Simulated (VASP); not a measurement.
YSc: single point with PBEsol

Crystal: YSc.

```
Y Sc
1.0
     3.52017    0.00000    0.00000
    -1.76008    3.04855    0.00000
     0.00000    0.00000    5.40412
Y Sc
1 1
Direct
  0.00000 0.00000 0.00000
  0.33333 0.66667 0.50000
```

The cell comes from a database or a generator and needn't be the stable form of this composition.

```yaml
Program: VASP 6.6.1
Task: single point
Functional: PBEsol
Potentials_or_basis: VASP PAW PBE potentials, release 64 (Y_sv, Sc_sv)
Cutoff: 520 eV
k_mesh: 15 × 15 × 8
Occupations: gaussian, width 0.1 eV
Spin: no spin polarisation
Dipole_correction: no
Further_INCAR_settings: ALGO = Fast; EDIFF = 1e-06; NBANDS = 18
```

```json
{
  "Pressure": "-2.6 GPa",
  "Band gap on the k mesh": "none (metal or under the smearing width)"
}
```

Stress tensor (GPa, compression positive):
```
-2.74  0.00  0.00
 0.00 -2.74  0.00
 0.00  0.00 -2.33
```

Levels at points of the mesh, in eV from the Fermi level:
```tsv
k point	band 7	band 8	band 9	band 10	band 11	band 12	band 13	band 14	band 15	band 16
(0.00, 0.00, 0.00)	-22.09	-22.09	-4.87	-1.73	0.89	1.47	1.47	1.90	2.12	2.12
(0.00, 0.00, 0.50)	-22.09	-22.09	-3.43	-3.27	0.91	1.07	1.35	1.35	1.51	1.51
```

Run time: 120 s on 1 thread of Intel(R) Xeon(R) 6975P-C (Granite Rapids), on a shared host, peak memory 0.31 GiB.

Caveat: the PAW data sets were made with another functional, which shifts forces and pressure a little.
